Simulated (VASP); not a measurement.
# InP (F-43m) in VASP: single point with LDA

Aim: the single point of InP with LDA.

Program: VASP 6.6.1. These are calculated values, not measurements. Logs are shortened: lines on timing, memory, paths and dates and some standing lists are left out, and cuts for length are marked.

### Step 1. The cell of the first run

It takes space group F-43m (No. 216, cubic). Conventional cell: a = 5.957 Å, b = 5.957 Å, c = 5.957 Å, α = 90.00°, β = 90.00°, γ = 90.00°. In (site symmetry -43m) has 4 P at 2.58 Å within 3.4 Å. P (site symmetry -43m) has 4 In at 2.58 Å within 3.4 Å.

### Step 2. Single point, LDA

The input, INCAR:

```
SYSTEM = InP
  ALGO = Normal
  EDIFF = 1E-6
  ENCUT = 520
  ISIF = 2
  ISMEAR = 0
  LASPH = .True.
  LCHARG = .False.
  LREAL = .False.
  LUSENCCL = .False.
  LWAVE = .False.
  NBANDS = 16
  NELM = 60
  PREC = Accurate
  SIGMA = 0.01
```

The input, KPOINTS:

```
k-points
0
Gamma
  3 3 3
  0 0 0
```

The input, POSCAR:

```
InP
1.0
    0.0000000000      2.9785495236      2.9785495236
    2.9785495236      0.0000000000      2.9785495236
    2.9785495236      2.9785495236      0.0000000000
In P
1 1
Direct
    0.0000000000      0.0000000000      0.0000000000
    0.7500000000      0.7500000000      0.7500000000
```

Potentials or basis: VASP PAW LDA potentials, release 64 (In_d, P).

Command:

```sh
> cat potpaw_LDA.64/In_d/POTCAR potpaw_LDA.64/P/POTCAR > POTCAR
> mpirun -np 1 vasp_std > vasp.out
```

OUTCAR:

```text
SYSTEM = InP
   EDIFF = 1E-6
   ENCUT = 520
   ISIF = 2
   ISMEAR = 0
   LASPH = .True.
   LREAL = .False.
   NELM = 60
   PREC = Accurate

 ion  position               nearest neighbor table
   1  0.000  0.000  0.000-   2 2.58   2 2.58   2 2.58   2 2.58
   2  0.750  0.750  0.750-   1 2.58   1 2.58   1 2.58   1 2.58

  LATTYP: Found a face centered cubic cell.
 ALAT       =     5.9570990472

  Lattice vectors:

 A1 = (   0.0000000000,   2.9785495236,   2.9785495236)
 A2 = (   2.9785495236,   0.0000000000,   2.9785495236)
 A3 = (   2.9785495236,   2.9785495236,   0.0000000000)

Analysis of symmetry for initial positions (statically):
=====================================================================
 Subroutine PRICEL returns:
 Original cell was already a primitive cell.

 Routine SETGRP: Setting up the symmetry group for a
 face centered cubic supercell.

 Subroutine GETGRP returns: Found 24 space group operations
 (whereof 24 operations were pure point group operations)
 out of a pool of 48 trial point group operations.

The static configuration has the point symmetry T_d .

Analysis of symmetry for dynamics (positions and initial velocities):
=====================================================================
 Subroutine PRICEL returns:
 Original cell was already a primitive cell.

 Routine SETGRP: Setting up the symmetry group for a
 face centered cubic supercell.

 Subroutine GETGRP returns: Found 24 space group operations
 (whereof 24 operations were pure point group operations)
 out of a pool of 48 trial point group operations.

The dynamic configuration has the point symmetry T_d .

 Subroutine INISYM returns: Found 24 space group operations
 (whereof 24 operations are pure point group operations),
 and found     1 'primitive' translations

----------------------------------------------------------------------------------------

                                     Primitive cell

  volume of cell :      52.8499

  direct lattice vectors                    reciprocal lattice vectors
     0.000000000  2.978549524  2.978549524    -0.167866942  0.167866942  0.167866942
     2.978549524  0.000000000  2.978549524     0.167866942 -0.167866942  0.167866942
     2.978549524  2.978549524  0.000000000     0.167866942  0.167866942 -0.167866942

  length of vectors
     4.212305132  4.212305132  4.212305132     0.290754072  0.290754072  0.290754072

  position of ions in fractional coordinates (direct lattice)
     0.000000000  0.000000000  0.000000000
     0.750000000  0.750000000  0.750000000

  ion indices of the primitive-cell ions
   primitive index   ion index
                 1           1
                 2           2

----------------------------------------------------------------------------------------

 KPOINTS: k-points

Automatic generation of k-mesh.
 Grid dimensions read from file:
 generate k-points for:    3    3    3

 Generating k-lattice:

  Cartesian coordinates                     Fractional coordinates (reciprocal lattice)
    -0.055955647  0.055955647  0.055955647     0.333333333  0.000000000  0.000000000
     0.055955647 -0.055955647  0.055955647     0.000000000  0.333333333  0.000000000
     0.055955647  0.055955647 -0.055955647     0.000000000  0.000000000  0.333333333

  Length of vectors
     0.096918024  0.096918024  0.096918024

  Shift w.r.t. Gamma in fractional coordinates (k-lattice)
     0.000000000  0.000000000  0.000000000

 Subroutine IBZKPT returns following result:
 ===========================================

 Found      4 irreducible k-points:

 Following reciprocal coordinates:
            Coordinates               Weight
  0.000000  0.000000  0.000000      1.000000
  0.333333  0.000000  0.000000      8.000000
  0.333333  0.333333  0.000000      6.000000
 -0.333333  0.333333  0.000000     12.000000
   k-points           NKPTS =      4   k-points in BZ     NKDIM =      4   number of bands    NBANDS=     16
   number of dos      NEDOS =    301   number of ions     NIONS =      2
   total plane-waves  NPLWV =  32768
   dimension x,y,z NGX =    32 NGY =   32 NGZ =   32
   dimension x,y,z NGXF=    64 NGYF=   64 NGZF=   64
   ions per type =               1   1
   NGX,Y,Z   is equivalent  to a cutoff of  12.63, 12.63, 12.63 a.u.
   NGXF,Y,Z  is equivalent  to a cutoff of  25.26, 25.26, 25.26 a.u.
 SYSTEM =  InP
   PREC   = accura    normal or accurate (medium, high low for compatibility)
   ISTART =      0    job   : 0-new  1-cont  2-samecut
   ICHARG =      2    charge: 1-file 2-atom 10-const
   ISPIN  =      1    spin polarized calculation?
   LNONCOLLINEAR =      F non collinear calculations
   LSORBIT =      F    spin-orbit coupling
   LASPH  =      T    aspherical Exc in radial PAW
   ENCUT  =  520.0 eV  38.22 Ry    6.18 a.u.   7.83  7.83  7.83*2*pi/ulx,y,z
   NELM   =     60;   NELMIN=  2; NELMDL= -5     # of ELM steps
   EDIFF  = 0.1E-05   stopping-criterion for ELM
   LREAL  =      F    real-space projection
   EDIFFG = 0.1E-04   stopping-criterion for IOM
   NSW    =      0    number of steps for IOM
   IBRION =     -1    ionic relax: 0-MD 1-quasi-New 2-CG
   NFREE  =      0    steps in history (QN), initial steepest desc. (CG)
   ISIF   =      2    stress and relaxation
   ISYM   =      2    0-nonsym 1-usesym 2-fastsym
   POTIM  = 0.5000    time-step for ionic-motion
   TEBEG  =    0.0;   TEEND  =   0.0 temperature during run
   PSTRESS=    0.0 pullay stress
   NELECT =      18.0000    total number of electrons
   NUPDOWN=      -1.0000    fix difference up-down
   EMIN   =  10.00;   EMAX   =-10.00  energy-range for DOS
   EFERMI =   0.00;   METHOD = LEGACY
   ISMEAR =     0;   SIGMA  =   0.01  broadening in eV -4-tet -1-fermi 0-gaus
   EFERMI_NEDOS =   21; number of points for ismear=-14 and -15
   IALGO  =     38    algorithm
   IMIX   =      4    mixing-type and parameters
     AMIX     =   0.40;   BMIX     =  1.00
     AMIX_MAG =   1.60;   BMIX_MAG =  1.00
  volume/ion in A,a.u.               =      26.42       178.32
  Fermi-wavevector in a.u.,A,eV,Ry     =   1.143275  2.160477 17.783883  1.307079
  Thomas-Fermi vector in A             =   2.279971
   LORBIT       =      0    0 simple, 1 ext, 2 COOP (PROOUT), +10 PAW based schemes
   GGA     = CA    functional components
   LHFCALC =     F    Hartree Fock is set to
   AEXX    =    0.0000 exact exchange contribution
   IVDW    =     0    specifies the selected vdW correction
   LEPSILON=     F    determine dielectric tensor
   LRPA    =     F    only Hartree local field effects (RPA)
 non-spin polarized calculation
 Gauss-broadening in eV      SIGMA  =   0.01
  energy-cutoff  :      520.00
  volume of cell :       52.85
 maximum number of plane-waves:      1430
   NGX = 15   NGY = 15   NGZ = 15

 number of electron      18.0000005 magnetization

 Free energy of the ion-electron system (eV)
  ---------------------------------------------------
  ext. energy  EPLUGINS =         0.00000000
  ---------------------------------------------------
  free energy    TOTEN  =        -9.21113385 eV

  energy without entropy =       -9.21113385  energy(sigma->0) =       -9.21113385

 E-fermi :   4.6903     XC(G=0):  -9.3703

 val. band max:        4.6138873315   @ k =   0.0000   0.0000   0.0000
 cond. band min:       4.8020428416   @ k =   0.0000   0.0000   0.0000
 fundamental gap:      0.1881555101
 Fermi energy:         4.6903095652

 k-point     1 :       0.0000    0.0000    0.0000
  band No.  band energies     occupation
      1      -9.6234      2.00000
      2      -9.6234      2.00000
      3      -9.6234      2.00000
      4      -9.4975      2.00000
      5      -9.4975      2.00000
      6      -6.6275      2.00000
[... 8 lines left out ...]
     15      13.9100      0.00000
     16      13.9100      0.00000

 k-point     2 :       0.3333    0.0000    0.0000
  band No.  band energies     occupation
      1      -9.6923      2.00000
      2      -9.5963      2.00000
      3      -9.5963      2.00000
      4      -9.4914      2.00000
      5      -9.4914      2.00000
      6      -5.5773      2.00000
[... 8 lines left out ...]
     15      13.4892      0.00000
     16      13.4892      0.00000

 k-point     3 :       0.3333    0.3333    0.0000
  band No.  band energies     occupation
      1      -9.7388      2.00000
      2      -9.5580      2.00000
      3      -9.5580      2.00000
      4      -9.5281      2.00000
      5      -9.4751      2.00000
      6      -5.2144      2.00000
[... 8 lines left out ...]
     15      14.8315      0.00000
     16      17.2862      0.00000

 k-point     4 :      -0.3333    0.3333    0.0000
  band No.  band energies     occupation
      1      -9.7340      2.00000
      2      -9.5726      2.00000
      3      -9.5564      2.00000
      4      -9.5091      2.00000
      5      -9.4872      2.00000
      6      -4.5317      2.00000
[... 8 lines left out ...]
     15      13.5981      0.00000
     16      17.2717      0.00000

------------------------ aborting loop because EDIFF is reached ----------------------------------------

  FORCE on cell =-STRESS in cart. coord.  units (eV):
  Direction    XX          YY          ZZ          XY          YZ          ZX
  --------------------------------------------------------------------------------------
  -------------------------------------------------------------------------------------
  Total       -1.1173042     -1.1173042     -1.1173042      0.0000000      0.0000000      0.0000000
  in kB      -33.8717430    -33.8717430    -33.8717430      0.0000000      0.0000000      0.0000000
  external PRESSURE =     -33.8717430 kB  Pullay stress =       0.0000000 kB

 VOLUME and BASIS-vectors are now :
 -----------------------------------------------------------------------------
  energy-cutoff  :      520.00
  volume of cell :       52.85
      direct lattice vectors                 reciprocal lattice vectors
     0.000000000  2.978549524  2.978549524    -0.167866942  0.167866942  0.167866942
     2.978549524  0.000000000  2.978549524     0.167866942 -0.167866942  0.167866942
     2.978549524  2.978549524  0.000000000     0.167866942  0.167866942 -0.167866942

 POSITION                                       TOTAL-FORCE (eV/Angst)
 -----------------------------------------------------------------------------------
      0.00000      0.00000      0.00000        -0.000000      0.000000     -0.000000
      4.46782      4.46782      4.46782         0.000000     -0.000000      0.000000
 -----------------------------------------------------------------------------------
    total drift:                                0.000000      0.000000      0.000000

  FREE ENERGIE OF THE ION-ELECTRON SYSTEM (eV)
  ---------------------------------------------------
  free  energy   TOTEN  =        -9.2111338550 eV

  energy  without entropy=       -9.2111338550  energy(sigma->0) =       -9.21113385
```

Wall time 8.5 s (1 × NVIDIA H100 80GB with 1 thread of AMD EPYC 7R13 (Zen 3), shared host); peak memory 1.2 GiB.

What came out:

| Item | Value |
| --- | --- |
| Free energy | -9.2111 eV |
| Pressure | -3.4 GPa |
| Band gap on the k mesh | 0.19 eV, direct |

Levels at points of the mesh, in eV from the valence-band top:
```
           k point  band 7  band 8  band 9  band 10  band 11  band 12
(0.00, 0.00, 0.00)    0.00    0.00    0.00     0.19     3.86     3.86
```

Caveat: the k points lie up to 0.61 Å⁻¹ apart; spin-orbit coupling is left out, which moves the levels of the heavy elements.
